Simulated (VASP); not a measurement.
# Ge (a cell with a defect) in VASP: single point with PBEsol

Aim: the single point of Ge (a cell with a defect) with PBEsol.

Program: VASP 6.6.1. These are calculated values, not measurements. Logs are shortened: lines on timing, memory, paths and dates and some standing lists are left out, and cuts for length are marked.

### Step 1. The cell of the first run

The cell holds a defect, 31 atoms: a = 9.824 Å, b = 9.824 Å, c = 9.824 Å, α = 109.47°, β = 109.47°, γ = 109.47°.

### Step 2. Single point, PBEsol

INCAR

```
SYSTEM = Ge
ALGO = Normal ; EDIFF = 1E-6
ENCUT = 410 ; GGA = PS
GGA_COMPAT = .False. ; ISIF = 2
ISMEAR = -1 ; LASPH = .True.
LCHARG = .False. ; LREAL = Auto
LWAVE = .False. ; NBANDS = 238
NELM = 120 ; PREC = Accurate
SIGMA = 0.01
```

KPOINTS

```
Automatic mesh
0
Gamma
  1 1 1
  0.25 0.25 0.25
```

POSCAR

```
Ge
1.0
   -5.6721686400      5.6721686400      5.6721686400
    5.6721686400     -5.6721686400      5.6721686400
    5.6721686400      5.6721686400     -5.6721686400
Ge
31
Direct
    0.0037211500      0.0072223900      0.0012885100
    0.0037054200      0.2532131800      0.7552100700
    0.0013770800      0.4995231500      0.4952055000
    0.0013728400      0.7471613400      0.2475652300
    0.2474533100     -0.0012670300      0.7468317300
    0.2500283700      0.2508489500      0.4951996700
    0.3745198700      0.6239944900      0.3720320700
    0.2499926600      0.7471567800     -0.0010794300
    0.4971118700     -0.0188429600      0.4946588400
    0.4976508500      0.2508534800      0.2475936900
    0.4976478200      0.4995088700     -0.0010726000
    0.4970521600      0.7465702600      0.7290360200
    0.7492738800     -0.0012351200      0.2450336700
    0.7576398400      0.2532010400      0.0012597400
    0.7492416900      0.4970258900      0.7468310800
    0.7315484200      0.7465755300      0.4946013900
   -0.0086124100     -0.0051120600      0.7429407800
   -0.0001607700      0.2493302900      0.4991398000
    0.0174646600      0.5015136800      0.2495463000
   -0.0001865500      0.7511250200     -0.0026268600
    0.2514456500     -0.0027787700      0.4966669900
    0.2520477200      0.2670737100      0.2495962700
    0.2520081700      0.5015220500      0.0150929100
    0.2514470400      0.7485692900      0.7453060600
    0.4990883300     -0.0027929500      0.2489772900
    0.5015537000      0.2493034500     -0.0026265300
    0.4990507200      0.5009572000      0.7452951100
    0.7453702800     -0.0051214000     -0.0110470000
    0.7454100800      0.2409747200      0.7429681200
    0.7477387300      0.5009542100      0.4966373400
    0.7477358900      0.7485803100      0.2489760600
```

Potentials or basis: VASP PAW PBE potentials, release 64 (Ge_d).

Command:

```
> cat potpaw_PBE.64/Ge_d/POTCAR > POTCAR
> mpirun -np 1 vasp_std > vasp.out
```

OUTCAR:

```text
SYSTEM = Ge
   EDIFF = 1E-6
   ENCUT = 410
   GGA = PS
   ISIF = 2
   ISMEAR = -1
   LASPH = .True.
   LREAL = Auto
   NELM = 120
   PREC = Accurate

 ion  position               nearest neighbor table
   1  0.004  0.007  0.001-  28 2.46  17 2.46  22 2.48  20 2.49
   2  0.004  0.253  0.755-  17 2.46  29 2.46  23 2.48  18 2.49
   3  0.001  0.500  0.495-  24 2.45  18 2.47  19 2.48  30 2.50
   4  0.001  0.747  0.248-  21 2.45  20 2.47  19 2.48  31 2.50
   5  0.247  0.999  0.747-  24 2.47  21 2.47  26 2.47  17 2.49
   6  0.250  0.251  0.495-  27 2.45  18 2.47  22 2.48  21 2.50
   7  0.375  0.624  0.372-
   8  0.250  0.747  0.999-  25 2.45  20 2.47  23 2.48  24 2.50
   9  0.497  0.981  0.495-  25 2.48  21 2.48  29 2.48
  10  0.498  0.251  0.248-  30 2.45  26 2.47  22 2.48  25 2.50
  11  0.498  0.500  0.999-  31 2.45  26 2.47  23 2.48  27 2.50
  12  0.497  0.747  0.729-  24 2.48  27 2.48  28 2.48
  13  0.749  0.999  0.245-  25 2.47  31 2.47  18 2.47  28 2.49
  14  0.758  0.253  0.001-  28 2.46  29 2.46  19 2.48  26 2.49
  15  0.749  0.497  0.747-  27 2.47  30 2.47  20 2.47  29 2.49
  16  0.732  0.747  0.495-  31 2.48  30 2.48  17 2.48
  17  0.991  0.995  0.743-   1 2.46   2 2.46  16 2.48   5 2.49
  18  1.000  0.249  0.499-   3 2.47   6 2.47  13 2.47   2 2.49
  19  0.017  0.502  0.250-   4 2.48   3 2.48  14 2.48
  20  1.000  0.751  0.997-   8 2.47   4 2.47  15 2.47   1 2.49
  21  0.251  0.997  0.497-   4 2.45   5 2.47   9 2.48   6 2.50
  22  0.252  0.267  0.250-  10 2.48   6 2.48   1 2.48
  23  0.252  0.502  0.015-   8 2.48  11 2.48   2 2.48
  24  0.251  0.749  0.745-   3 2.45   5 2.47  12 2.48   8 2.50
  25  0.499  0.997  0.249-   8 2.45  13 2.47   9 2.48  10 2.50
  26  0.502  0.249  0.997-  11 2.47  10 2.47   5 2.47  14 2.49
  27  0.499  0.501  0.745-   6 2.45  15 2.47  12 2.48  11 2.50
  28  0.745  0.995  0.989-   1 2.46  14 2.46  12 2.48  13 2.49
  29  0.745  0.241  0.743-   2 2.46  14 2.46   9 2.48  15 2.49
  30  0.748  0.501  0.497-  10 2.45  15 2.47  16 2.48   3 2.50
  31  0.748  0.749  0.249-  11 2.45  13 2.47  16 2.48   4 2.50

  LATTYP: Found a body centered cubic cell.
 ALAT       =    11.3443372800

  Lattice vectors:

 A1 = (  -5.6721686400,   5.6721686400,   5.6721686400)
 A2 = (   5.6721686400,  -5.6721686400,   5.6721686400)
 A3 = (   5.6721686400,   5.6721686400,  -5.6721686400)

Analysis of symmetry for initial positions (statically):
=====================================================================
 Subroutine PRICEL returns:
 Original cell was already a primitive cell.

 Routine SETGRP: Setting up the symmetry group for a
 body centered cubic supercell.

 Subroutine GETGRP returns: Found  1 space group operations
 (whereof  1 operations were pure point group operations)
 out of a pool of 48 trial point group operations.

The static configuration has the point symmetry C_1 .

Analysis of symmetry for dynamics (positions and initial velocities):
=====================================================================
 Subroutine PRICEL returns:
 Original cell was already a primitive cell.

 Routine SETGRP: Setting up the symmetry group for a
 body centered cubic supercell.

 Subroutine GETGRP returns: Found  1 space group operations
 (whereof  1 operations were pure point group operations)
 out of a pool of 48 trial point group operations.

The dynamic configuration has the point symmetry C_1 .

 Subroutine INISYM returns: Found  1 space group operations
 (whereof  1 operations are pure point group operations),
 and found     1 'primitive' translations

----------------------------------------------------------------------------------------

                                     Primitive cell

  volume of cell :     729.9740

  direct lattice vectors                    reciprocal lattice vectors
    -5.672168640  5.672168640  5.672168640     0.000000000  0.088149706  0.088149706
     5.672168640 -5.672168640  5.672168640     0.088149706  0.000000000  0.088149706
     5.672168640  5.672168640 -5.672168640     0.088149706  0.088149706  0.000000000

  length of vectors
     9.824484274  9.824484274  9.824484274     0.124662510  0.124662510  0.124662510

  position of ions in fractional coordinates (direct lattice)
     0.003721150  0.007222390  0.001288510
     0.003705420  0.253213180  0.755210070
     0.001377080  0.499523150  0.495205500
     0.001372840  0.747161340  0.247565230
     0.247453310  0.998732970  0.746831730
     0.250028370  0.250848950  0.495199670
[... 23 lines left out ...]
     0.747738730  0.500954210  0.496637340
     0.747735890  0.748580310  0.248976060

  ion indices of the primitive-cell ions
   primitive index   ion index
                 1           1
                 2           2
                 3           3
                 4           4
                 5           5
                 6           6
[... 23 lines left out ...]
                30          30
                31          31

----------------------------------------------------------------------------------------

 KPOINTS: Automatic mesh

Automatic generation of k-mesh.
 Grid dimensions read from file:
 generate k-points for:    1    1    1

 Generating k-lattice:

  Cartesian coordinates                     Fractional coordinates (reciprocal lattice)
     0.000000000  0.088149706  0.088149706     1.000000000  0.000000000  0.000000000
     0.088149706  0.000000000  0.088149706     0.000000000  1.000000000  0.000000000
     0.088149706  0.088149706  0.000000000     0.000000000  0.000000000  1.000000000

  Length of vectors
     0.124662510  0.124662510  0.124662510

  Shift w.r.t. Gamma in fractional coordinates (k-lattice)
     0.250000000  0.250000000  0.250000000

 Subroutine IBZKPT returns following result:
 ===========================================

 Found      1 irreducible k-points:

 Following reciprocal coordinates:
            Coordinates               Weight
  0.250000  0.250000  0.250000      2.000000
   k-points           NKPTS =      1   k-points in BZ     NKDIM =      1   number of bands    NBANDS=    238
   number of dos      NEDOS =    301   number of ions     NIONS =     31
   total plane-waves  NPLWV = 343000
   dimension x,y,z NGX =    70 NGY =   70 NGZ =   70
   dimension x,y,z NGXF=   140 NGYF=  140 NGZF=  140
   ions per type =              31
   NGX,Y,Z   is equivalent  to a cutoff of  11.85, 11.85, 11.85 a.u.
   NGXF,Y,Z  is equivalent  to a cutoff of  23.69, 23.69, 23.69 a.u.
 SYSTEM =  Ge
   PREC   = accura    normal or accurate (medium, high low for compatibility)
   ISTART =      0    job   : 0-new  1-cont  2-samecut
   ICHARG =      2    charge: 1-file 2-atom 10-const
   ISPIN  =      1    spin polarized calculation?
   LNONCOLLINEAR =      F non collinear calculations
   LSORBIT =      F    spin-orbit coupling
   LASPH  =      T    aspherical Exc in radial PAW
   ENCUT  =  410.0 eV  30.13 Ry    5.49 a.u.  16.22 16.22 16.22*2*pi/ulx,y,z
   NELM   =    120;   NELMIN=  2; NELMDL= -5     # of ELM steps
   EDIFF  = 0.1E-05   stopping-criterion for ELM
   LREAL  =      T    real-space projection
   EDIFFG = 0.1E-04   stopping-criterion for IOM
   NSW    =      0    number of steps for IOM
   IBRION =     -1    ionic relax: 0-MD 1-quasi-New 2-CG
   NFREE  =      0    steps in history (QN), initial steepest desc. (CG)
   ISIF   =      2    stress and relaxation
   ISYM   =      2    0-nonsym 1-usesym 2-fastsym
   POTIM  = 0.5000    time-step for ionic-motion
   TEBEG  =    0.0;   TEEND  =   0.0 temperature during run
   PSTRESS=    0.0 pullay stress
   NELECT =     434.0000    total number of electrons
   NUPDOWN=      -1.0000    fix difference up-down
   EMIN   =  10.00;   EMAX   =-10.00  energy-range for DOS
   EFERMI =   0.00;   METHOD = LEGACY
   ISMEAR =    -1;   SIGMA  =   0.01  broadening in eV -4-tet -1-fermi 0-gaus
   EFERMI_NEDOS =   21; number of points for ismear=-14 and -15
   IALGO  =     38    algorithm
   IMIX   =      4    mixing-type and parameters
     AMIX     =   0.40;   BMIX     =  1.00
     AMIX_MAG =   1.60;   BMIX_MAG =  1.00
  volume/ion in A,a.u.               =      23.55       158.91
  Fermi-wavevector in a.u.,A,eV,Ry     =   1.376583  2.601364 25.782763  1.894980
  Thomas-Fermi vector in A             =   2.501814
   LORBIT       =      0    0 simple, 1 ext, 2 COOP (PROOUT), +10 PAW based schemes
   GGA     = PS    functional components
   LHFCALC =     F    Hartree Fock is set to
   AEXX    =    0.0000 exact exchange contribution
   IVDW    =     0    specifies the selected vdW correction
   LEPSILON=     F    determine dielectric tensor
   LRPA    =     F    only Hartree local field effects (RPA)
 non-spin polarized calculation
  energy-cutoff  :      410.00
  volume of cell :      729.97
 maximum number of plane-waves:     13868
 NGX is ok and might be reduce to    64
   NGX = 33   NGY = 33   NGZ = 33

 number of electron     434.0000013 magnetization

 Free energy of the ion-electron system (eV)
  ---------------------------------------------------
  ext. energy  EPLUGINS =         0.00000000
  ---------------------------------------------------
  free energy    TOTEN  =      -146.63462893 eV

  energy without entropy =     -146.63437771  energy(sigma->0) =     -146.63450332

 E-fermi :   4.4463     XC(G=0):  -9.9607

 val. band max:        4.3741283228   @ k =   0.2500   0.2500   0.2500
 cond. band min:       4.5252513114   @ k =   0.2500   0.2500   0.2500
 fundamental gap:      0.1511229886
 Fermi energy:         4.4463000722

 k-point     1 :       0.2500    0.2500    0.2500
  band No.  band energies     occupation
      1     -20.2700      2.00000
      2     -20.2698      2.00000
      3     -20.2655      2.00000
      4     -20.2618      2.00000
      5     -20.2617      2.00000
      6     -20.2609      2.00000
[... 221 lines left out ...]
    228       5.9377      0.00000
    229       5.9949      0.00000
 [bands above 229 left out]

------------------------ aborting loop because EDIFF is reached ----------------------------------------

  FORCE on cell =-STRESS in cart. coord.  units (eV):
  Direction    XX          YY          ZZ          XY          YZ          ZX
  --------------------------------------------------------------------------------------
  -------------------------------------------------------------------------------------
  Total       -7.9749443     -7.9769893     -7.9871101      0.4028033      0.3995728      0.3988897
  in kB      -17.5037398    -17.5082282    -17.5304417      0.8840894      0.8769991      0.8754997
  external PRESSURE =     -17.5141366 kB  Pullay stress =       0.0000000 kB

 VOLUME and BASIS-vectors are now :
 -----------------------------------------------------------------------------
  energy-cutoff  :      410.00
  volume of cell :      729.97
      direct lattice vectors                 reciprocal lattice vectors
    -5.672168640  5.672168640  5.672168640     0.000000000  0.088149706  0.088149706
     5.672168640 -5.672168640  5.672168640     0.088149706  0.000000000  0.088149706
     5.672168640  5.672168640 -5.672168640     0.088149706  0.088149706  0.000000000

 POSITION                                       TOTAL-FORCE (eV/Angst)
 -----------------------------------------------------------------------------------
      0.02717     -0.01255      0.05476        -0.002799     -0.016018     -0.002610
      5.69893      2.86843     -2.82639        -0.001252     -0.001933     -0.013582
      5.63446     -0.01668      0.03230        -0.004260      0.016724      0.009364
      5.63447     -2.82601      2.84158        -0.003922      0.008894      0.018823
      8.49754     -0.02523      2.83242        -0.011678      0.005725      0.005376
      2.81351      2.80420      0.03220         0.017169     -0.005165      0.010018
[... 23 lines left out ...]
      1.41721      4.21681      4.26579         0.004745     -0.008929     -0.018943
      1.41702      1.40744      7.07512         0.004795     -0.016921     -0.007948
 -----------------------------------------------------------------------------------
    total drift:                               -0.000232     -0.001903     -0.000737

  FREE ENERGIE OF THE ION-ELECTRON SYSTEM (eV)
  ---------------------------------------------------
  free  energy   TOTEN  =      -146.6346289273 eV

  energy  without entropy=     -146.6343777120  energy(sigma->0) =     -146.63450332
```

Run time: 12 min. Hardware: 1 thread of Intel Xeon 8259CL, shared host; peak memory 0.69 GiB.

Results:

```
Free energy   : -146.6346 eV
Pressure      : -1.8 GPa
Largest force : 0.094 eV/Å
```

Forces on the atoms (eV/Å):
```
Ge  -0.003 -0.016 -0.003
Ge  -0.001 -0.002 -0.014
Ge  -0.004  0.017  0.009
Ge  -0.004  0.009  0.019
Ge  -0.012  0.006  0.005
Ge   0.017 -0.005  0.010
Ge   0.000 -0.001 -0.003
Ge   0.019  0.010 -0.005
Ge   0.044 -0.068  0.042
Ge   0.009 -0.004  0.019
Ge   0.009  0.019 -0.004
Ge   0.046  0.046 -0.067
Ge   0.004  0.004 -0.010
Ge  -0.017 -0.003 -0.003
Ge   0.005 -0.012  0.005
Ge  -0.068  0.045  0.043
Ge   0.014  0.003  0.002
Ge  -0.004 -0.004  0.011
Ge   0.068 -0.043 -0.045
Ge  -0.003  0.013 -0.005
Ge  -0.010  0.004 -0.018
Ge  -0.044  0.068 -0.046
Ge  -0.045 -0.046  0.066
Ge  -0.010 -0.020  0.006
Ge  -0.016  0.004 -0.008
Ge   0.013 -0.003 -0.005
Ge  -0.021 -0.010  0.006
Ge   0.001  0.000  0.014
Ge   0.003  0.015  0.002
Ge   0.005 -0.009 -0.019
Ge   0.005 -0.017 -0.008
```

Stress tensor (GPa, compression positive):
```
-1.75  0.09  0.09
 0.09 -1.75  0.09
 0.09  0.09 -1.75
```

Caveat: the k points lie up to 0.78 Å⁻¹ apart; the PAW data sets were made with another functional, which shifts forces and pressure a little.
